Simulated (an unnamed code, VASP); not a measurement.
# TaS2: VASP beside the unnamed code, part 2 of 2

Aim: how closely do two programs agree when they are given the same cell, functional and k mesh? Of the first pair: The structure shown is the start of the unnamed-code relaxation below; VASP solves that cell, so the two are compared at the walk's first step.

VASP 6.6.1 and the unnamed code.

So far: Set-up; the unnamed code: relaxation, PBEsol with D3(BJ).

## Step 3: VASP: single point, PBEsol with D3(BJ), start cell, pair 1

Level of this step: PBEsol with D3(BJ); plane waves and PAW (S, Ta_pv) (VASP).

The same cell, functional, mesh and smearing now go to VASP, with its own data sets.

Lines of VASP's logs that name or quote its potential files are left out.

Input file INCAR:

```
SYSTEM = TaS2
PREC = Accurate
ENCUT = 400
EDIFF = 1E-06
NELM = 120
ISMEAR = -1
SIGMA = 0.05
LREAL = .FALSE.
ALGO = Normal
GGA = PS
IVDW = 12
NBANDS = 29
LASPH = .TRUE.
LORBIT = 11
LWAVE = .FALSE.
LCHARG = .FALSE.
ISIF = 2
LDIPOL = .TRUE.
IDIPOL = 3
DIPOL = 0.5 0.5 0.499
LVHAR = .TRUE.
GGA_COMPAT = .FALSE.
NELMDL = -8
KPAR = 2
```

Input file POSCAR:

```
TaS2
1.0
    3.3598250000      0.0000000000      0.0000000000
   -1.6799120000      2.9096930000      0.0000000000
    0.0000000000      0.0000000000     24.3234880000
S Ta
4 2
Direct
    0.3333333487      0.6666668958      0.6916560651
    0.3333333487      0.6666668958      0.5647909543
    0.6666665255      0.3333334479      0.4336239112
    0.3333333487      0.6666668958      0.3083439349
    0.6666665255      0.3333334479      0.6282467383
    0.0000000000      0.0000000000      0.3709506219
```

Input file KPOINTS:

```
Automatic mesh
0
Gamma
12 12 1
0 0 0
```

Potentials, in the order of the species: S and Ta_pv (PBE family, release 64).

On the command line:

```
$ mpirun -np 2 vasp_std
```

Numbers of over 12 decimals in the logs are rounded to 6 here.

The log of the run:

```text
[banner, memory and clock lines left out]
running    2 mpi-ranks, on    1 nodes
 distrk:  each k-point on    1 cores,    2 groups
 distr:  one band on    1 cores,    1 groups

 POSCAR found type information on POSCAR S Ta
 POSCAR found :  2 types and       6 ions
|                                                                             |
|               ----> ADVICE to this user running VASP <----                  |
|                                                                             |
|     You enforced a specific xc type in the INCAR file but a different       |
|     [... a line on the potential file left out ...]
|     I HOPE YOU KNOW WHAT YOU ARE DOING!                                     |
|                                                                             |

 LDA part: xc-table for (Slater+PW92), standard interpolation
 POSCAR, INCAR and KPOINTS ok, starting setup
 FFT: planning ... GRIDC
 FFT: planning ... GRID_SOFT
 FFT: planning ... GRID
 WAVECAR not read
 entering main loop
       N       E                     dE             d eps       ncg     rms          rms(c)
DAV:   1     0.302023376171E+03    0.30202E+03   -0.20010E+04  1318   0.109E+03
DAV:   2    -0.253499924579E+02   -0.32737E+03   -0.32030E+03  1421   0.271E+02
DAV:   3    -0.513880331109E+02   -0.26038E+02   -0.25651E+02  1330   0.739E+01
DAV:   4    -0.523465501531E+02   -0.95852E+00   -0.95244E+00  1500   0.146E+01
DAV:   5    -0.523713750446E+02   -0.24825E-01   -0.24803E-01  1474   0.239E+00
DAV:   6    -0.523722738815E+02   -0.89884E-03   -0.89857E-03  1548   0.440E-01
DAV:   7    -0.523723100298E+02   -0.36148E-04   -0.36146E-04  1519   0.800E-02
DAV:   8    -0.523723116488E+02   -0.16191E-05   -0.16190E-05  1372   0.151E-02    0.272E+01
DAV:   9    -0.537055921344E+02   -0.13333E+01   -0.47778E+01  1423   0.237E+01    0.172E+01
DAV:  10    -0.100828921688E+03   -0.47123E+02   -0.53398E+02  1826   0.479E+01    0.520E+01
DAV:  11    -0.544374800667E+02    0.46391E+02   -0.12974E+02  1456   0.330E+01    0.123E+01
DAV:  12    -0.500195930982E+02    0.44179E+01   -0.42602E+01  1433   0.214E+01    0.569E+00
DAV:  13    -0.493777203496E+02    0.64187E+00   -0.70785E+00  1428   0.112E+01    0.353E+00
DAV:  14    -0.492848451074E+02    0.92875E-01   -0.82902E-01  1485   0.361E+00    0.252E+00
[...]
DAV:  27    -0.491526466909E+02   -0.13272E-04   -0.17371E-05  1302   0.181E-02    0.919E-03
DAV:  28    -0.491526571740E+02   -0.10483E-04   -0.22625E-06  1108   0.588E-03    0.824E-03
DAV:  29    -0.491526710803E+02   -0.13906E-04   -0.19257E-06  1067   0.732E-03    0.824E-03
DAV:  30    -0.491526988786E+02   -0.27798E-04   -0.13346E-06   939   0.502E-03    0.655E-03
DAV:  31    -0.491527057050E+02   -0.68265E-05   -0.25704E-07   836   0.233E-03    0.585E-03
DAV:  32    -0.491527112470E+02   -0.55420E-05   -0.25784E-07   854   0.214E-03    0.410E-03
DAV:  33    -0.491527229321E+02   -0.11685E-04   -0.14590E-06  1030   0.461E-03    0.239E-03
DAV:  34    -0.491527235054E+02   -0.57327E-06   -0.15885E-07   806   0.238E-03
   1 F= -.50872225E+02 E0= -.50857045E+02  d E =-.303607E-01
```

From OUTCAR (step 3):

```text
ion  position               nearest neighbor table
   1  0.333  0.667  0.692-   5 2.48   5 2.48   5 2.48
   2  0.333  0.667  0.565-   5 2.48   5 2.48   5 2.48
   3  0.667  0.333  0.434-   6 2.47   6 2.47   6 2.47
   4  0.333  0.667  0.308-   6 2.47   6 2.47   6 2.47
   5  0.667  0.333  0.628-   1 2.48   1 2.48   1 2.48   2 2.48   2 2.48   2 2.48
   6  0.000  0.000  0.371-   4 2.47   4 2.47   4 2.47   3 2.47   3 2.47   3 2.47

  LATTYP: Found a hexagonal cell.
 ALAT       =     3.3598250000
 C/A-ratio  =     7.2395103912

 Subroutine GETGRP returns: Found  6 space group operations
 (whereof  6 operations were pure point group operations)

The static configuration has the point symmetry C_3v.

 Found     19 irreducible k-points:

   k-points           NKPTS =     19   k-points in BZ     NKDIM =     19   number of bands    NBANDS=     29

   dimension x,y,z NGX =    24 NGY =   24 NGZ =  160
   dimension x,y,z NGXF=    48 NGYF=   48 NGZF=  320

   ENCUT  =  400.0 eV  29.40 Ry    5.42 a.u.   5.48  5.48 39.67*2*pi/ulx,y,z

   NELECT =      46.0000    total number of electrons

 k-points in reciprocal lattice and weights: Automatic mesh
   0.00000000  0.00000000  0.00000000       0.007
   0.08333333  0.00000000  0.00000000       0.042
   0.16666667  0.00000000  0.00000000       0.042
   0.25000000  0.00000000  0.00000000       0.042
   0.33333333  0.00000000  0.00000000       0.042
   0.41666667  0.00000000  0.00000000       0.042
   0.50000000  0.00000000  0.00000000       0.021
   0.08333333  0.08333333  0.00000000       0.042
   0.16666667  0.08333333  0.00000000       0.083
[...]
0.33333333  0.25000000  0.00000000       0.083
   0.33333333  0.33333333  0.00000000       0.014

 dipolmoment           0.000000      0.000000      0.048116 electrons x Angstroem

 average (electrostatic) potential at core
       1 -91.4426       2 -91.5075       3 -92.2410       4 -92.2461       5 -42.9739
       6 -43.8060

 E-fermi :  -0.3790

 k-point     1 :       0.0000    0.0000    0.0000
  band No.  band energies     occupation
    ...
     18      -1.7777      2.00000
     19      -1.7777      2.00000
     20      -1.6947      2.00000
     21      -1.0927      2.00000
     22      -1.0927      2.00000
     23      -0.2987      0.33458
     24      -0.2987      0.33456
     25       0.0788      0.00021
     26       0.8282      0.00000
     27       2.8032      0.00000
    ...

 k-point     2 :       0.0833    0.0000    0.0000
  band No.  band energies     occupation
    ...
     18      -2.1946      2.00000
     19      -1.9315      2.00000
     20      -1.9220      2.00000
     21      -1.5220      2.00000
     22      -1.4203      2.00000
     23      -0.2284      0.09380
     24       0.1589      0.00004
     25       0.3321      0.00000
     26       0.7411      0.00000
     27       2.7548      0.00000
    ...

 k-point     3 :       0.1667    0.0000    0.0000
  band No.  band energies     occupation
    ...
     19      -2.3393      2.00000
     20      -2.2942      2.00000
     21      -2.0591      2.00000
     22      -1.3925      2.00000
     23      -0.4847      1.78460
     24       0.2012      0.00002
     25       0.7739      0.00000
     26       0.9106      0.00000
     27       2.6969      0.00000
     28       2.7668      0.00000
    ...

 Edisp (eV)   -1.71950

  Total      -4.43310    -4.43310    -1.98112    -0.00000     0.00000    -0.00000
  in kB     -29.86956   -29.86955   -13.34850    -0.00001     0.00000    -0.00000
  external pressure =      -24.36 kB  Pullay stress =        0.00 kB

  energy-cutoff  :      400.00
  volume of cell :      237.79
      direct lattice vectors                 reciprocal lattice vectors
     3.359825000  0.000000000  0.000000000     0.297634549  0.171839383  0.000000000
    -1.679912000  2.909693000  0.000000000     0.000000000  0.343678869  0.000000000
     0.000000000  0.000000000 24.323488000     0.000000000  0.000000000  0.041112525

 POSITION                                       TOTAL-FORCE (eV/Angst)
 -----------------------------------------------------------------------------------
      0.00000      1.93980     16.82349         0.000000      0.000000     -0.204383
      0.00000      1.93980     13.73769        -0.000000      0.000000     -0.005179
      1.67991      0.96990     10.54725         0.000000     -0.000000     -0.026995
      0.00000      1.93980      7.50000        -0.000000     -0.000000      0.073632
      1.67991      0.96990     15.28115        -0.000000     -0.000000     -0.022657
      0.00000      0.00000      9.02281        -0.000000     -0.000000      0.185581
 -----------------------------------------------------------------------------------
    total drift:                                0.001038     -0.001290      0.000474

  FREE ENERGIE OF THE ION-ELECTRON SYSTEM (eV)
  ---------------------------------------------------
  free  energy   TOTEN  =       -50.8722249982 eV

  energy  without entropy=      -50.8418642994  energy(sigma->0) =      -50.85704465

 vacuum level on the upper side and lower side of the slab         5.587         4.696

 total charge
# of ion       s       p       d       tot
------------------------------------------
    1        1.344   2.360   0.000   3.704
    2        1.342   2.364   0.000   3.706
    3        1.352   2.346   0.000   3.698
    4        1.348   2.362   0.000   3.710
    5        0.295   6.209   2.296   8.801
    6        0.309   6.218   2.279   8.806
--------------------------------------------------
tot          5.991  21.859   4.575  32.425

[... 3 further parts left out ...]
```

## Step 4: Side by side

Known differences besides the potentials themselves: the data sets hold 50 valence electrons in the unnamed code (on its default PAW (the set named soft_2) files) and 46 in VASP; the cutoff is 420 eV in the unnamed code and 400 eV in VASP; the unnamed code makes its cores anew for this functional, VASP keeps those of its PBE data sets. Total energies have different zeros and are not compared.

Forces (eV/Å; atoms numbered as in POSCAR):

| atom | unnamed code x, y, z | VASP x, y, z |
| --- | --- | --- |
| S1 | 0.000, 0.000, -0.226 | 0.000, 0.000, -0.204 |
| S2 | 0.000, 0.000, 0.015 | 0.000, 0.000, -0.005 |
| S3 | 0.000, 0.000, -0.049 | 0.000, 0.000, -0.027 |
| S4 | 0.000, 0.000, 0.096 | 0.000, 0.000, 0.074 |
| Ta5 | 0.000, 0.000, -0.023 | 0.000, 0.000, -0.023 |
| Ta6 | 0.000, 0.000, 0.187 | 0.000, 0.000, 0.186 |

The forces differ by 10 meV/Å r.m.s., which is 15.0 % of the r.m.s. force of 0.068 eV/Å (both taken over all components). Where the cell holds vacuum, a pressure given here is an average over it and none of the material.

## Step 5: unnamed code: relaxation, PBEsol with D3(BJ)

This run makes the geometry at which the two programs are then compared.

The structure compared here is the end of the unnamed-code relaxation.

This is the run of step 2 again, met here at its other cell.

## Step 6: VASP: single point, PBEsol with D3(BJ), cell relaxed in part, pair 2

The same cell, functional, mesh and smearing now go to VASP, with its own data sets.

INCAR, as its differences from that of step 3:

```diff
@@ -2,3 +2,3 @@
 PREC = Accurate
-ENCUT = 400
+ENCUT = 500
 EDIFF = 1E-06
@@ -19,3 +19,3 @@
 IDIPOL = 3
-DIPOL = 0.5 0.5 0.499
+DIPOL = 0.5 0.5 0.5
 LVHAR = .TRUE.
```

Input file POSCAR:

```
TaS2
1.0
    3.2778804236      0.0000000000      0.0000000000
   -1.6389402118      2.8387277174      0.0000000000
    0.0000000000      0.0000000000     24.3234883495
S Ta
4 2
Direct
    0.3333333333      0.6666666667      0.6798417390
    0.3333333333      0.6666666667      0.5519662464
    0.6666666667      0.3333333333      0.4468649247
    0.3333333333      0.6666666667      0.3194747197
    0.6666666667      0.3333333333      0.6160315143
    0.0000000000      0.0000000000      0.3834330150
```

KPOINTS is that of step 3.

On the command line:

```
$ mpirun -np 2 vasp_std
```

The log of the run:

```text
[banner, memory and clock lines left out]
running    2 mpi-ranks, on    1 nodes
[...]
[... a notice as in an earlier step ...]

 LDA part: xc-table for (Slater+PW92), standard interpolation
 POSCAR, INCAR and KPOINTS ok, starting setup
[...]
entering main loop
       N       E                     dE             d eps       ncg     rms          rms(c)
DAV:   1     0.348125338186E+03    0.34813E+03   -0.22210E+04  1294   0.131E+03
DAV:   2    -0.221912783229E+02   -0.37032E+03   -0.36203E+03  1441   0.298E+02
DAV:   3    -0.511714095002E+02   -0.28980E+02   -0.28567E+02  1391   0.797E+01
DAV:   4    -0.520343375820E+02   -0.86293E+00   -0.85921E+00  1484   0.144E+01
[...]
DAV:  35    -0.491525408494E+02   -0.46454E-05   -0.67765E-07   880   0.372E-03    0.424E-03
DAV:  36    -0.491525425233E+02   -0.16739E-05   -0.54334E-07   790   0.304E-03    0.237E-03
DAV:  37    -0.491525425376E+02   -0.14279E-07   -0.11393E-07   641   0.156E-03
   1 F= -.51078360E+02 E0= -.51065903E+02  d E =-.249129E-01
```

OUTCAR, selected parts (step 6):

```text
 Edisp (eV)   -1.92582

  Total       0.08404     0.08404     0.16129     0.00000     0.00000     0.00000
  in kB       0.59490     0.59490     1.14174     0.00000     0.00000     0.00000
  external pressure =        0.78 kB  Pullay stress =        0.00 kB

 POSITION                                       TOTAL-FORCE (eV/Angst)
 -----------------------------------------------------------------------------------
     -0.00000      1.89249     16.53612        -0.000000     -0.000000      0.026890
     -0.00000      1.89249     13.42574        -0.000000     -0.000000     -0.018380
      1.63894      0.94624     10.86931        -0.000000     -0.000000      0.008211
     -0.00000      1.89249      7.77074         0.000000      0.000000     -0.028099
      1.63894      0.94624     14.98404        -0.000000      0.000000      0.010155
      0.00000      0.00000      9.32643         0.000000     -0.000000      0.001223
 -----------------------------------------------------------------------------------
    total drift:                                0.000000     -0.000000      0.000797

  FREE ENERGIE OF THE ION-ELECTRON SYSTEM (eV)
  ---------------------------------------------------
  free  energy   TOTEN  =       -51.0783595401 eV

  energy  without entropy=      -51.0534466453  energy(sigma->0) =      -51.06590309

[... 1 part as in an earlier step ...]

[... 2 further parts left out ...]
[key lines of the parts left out:]
E-fermi :  -0.1412
```

## Step 7: Side by side

What differs besides the data sets and the points named for the pairs above, as far as they apply: the data sets hold 50 valence electrons in the unnamed code (on its default PAW (the set named soft_2) files) and 46 in VASP; the cutoff is 420 eV in the unnamed code and 500 eV in VASP; the unnamed code's pressure holds a Pulay correction, VASP's none. Total energies have different zeros and are not compared.

Both answers:

```csv
quantity,unnamed code,VASP,difference
pressure (GPa),0.02,0.08,-0.06
"work function, lower of the two faces (eV)",5.12,5.10,+0.02
"work function, higher of the two faces (eV)",5.91,5.89,+0.02
```

The largest component of a force difference here is 27 meV/Å. Where the cell holds vacuum, a pressure given here is an average over it and none of the material.

## Step 8: Summary of results

```yaml
r_m_s_force_difference_single_point_pbesol_with_d3_bj_start_cell_pair_1: 10 meV/Å
difference_in_work_function_higher_of_the_two_faces_single_point_pbesol_with_d3_bj_cell_relaxed_in_part_pair_2: 0.020 eV
r_m_s_force_difference_single_point_pbesol_with_d3_bj_cell_relaxed_in_part_pair_2: 10 meV/Å
```

The r.m.s. force difference is 10 meV/Å (single point, PBEsol with D3(BJ), start cell, pair 1), within the 12 meV/Å picked in this series as the mark of a large difference. The data sets hold unlike numbers of valence electrons (50 in the unnamed code and 46 in VASP), so part of the differences may come from the potentials. Such differences can come from data sets, numerical settings and the points named under the comparisons, not from the functional's error against experiment.

[Lines on the potential files, build, host, timing and source positions are cut from VASP's logs without a mark.]

[Logs are printed without paths, hosts, clocks, repeated set-up lines and the standing remarks that a program may print on its own settings, such as how far it seeks lower states.]

[Hosts, paths, dates, database ids (printed as entryN), source tags and the programs' standing remarks are cut or masked in the printed files.]

[VASP runs that did not converge can be left out without a line of their own.]
